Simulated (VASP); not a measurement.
Here is a VASP 6.6.1 calculation.

The input INCAR:

```
PREC = Accurate ; ENCUT = 520
EDIFF = 1E-7 ; ISMEAR = -1
SIGMA = 0.15 ; LREAL = False
LASPH = True ; NELM = 60
ALGO = Normal ; ISIF = 2
LWAVE = False ; LCHARG = True
GGA = PS ; LELF = True
LVHAR = True ; NBANDS = 17
```

Contents of KPOINTS:

```
Automatic mesh
0
Gamma
  5 5 4
```

Contents of POSCAR:

```
SrAl2H2
1.0
    4.1628798897      0.0000000000      0.0000000000
   -2.0814399448      3.6051597373      0.0000000000
    0.0000000000      0.0000000000      3.5376488766
Sr Al H
1 2 2
Direct
    0.0000000000      0.0000000000      0.0000000000
    0.3333333333      0.6666666667      0.5000010590
    0.6666666667      0.3333333333      0.4999989410
    0.3333333333      0.6666666667     -0.0000013253
    0.6666666667      0.3333333333      1.0000013253
```

Potentials or basis: VASP PAW PBE potentials, release 64 (Sr_sv, Al, H).

Run with:

```bash
$ cat potpaw_PBE.64/Sr_sv/POTCAR potpaw_PBE.64/Al/POTCAR potpaw_PBE.64/H/POTCAR > POTCAR
$ mpirun -np 1 vasp_std > vasp.out
```

(1) Estimate the pressure.

(2) Estimate the band gap on the k mesh.

Answers

(1) 40.6 GPa.

(2) 0.29 eV (least direct gap 0.39 eV).

Caveat: the k points lie up to 0.44 Å⁻¹ apart; the PAW data sets were made with another functional, which shifts forces and pressure a little; an odd mesh through Γ misses points on the zone boundary, where band edges can lie.

Cost: the PBEsol single point behind this (5 atoms in its input) needed 7.8 s of wall time on one MPI rank of Intel Xeon 6975P-C (Granite Rapids). The host was shared with other jobs.
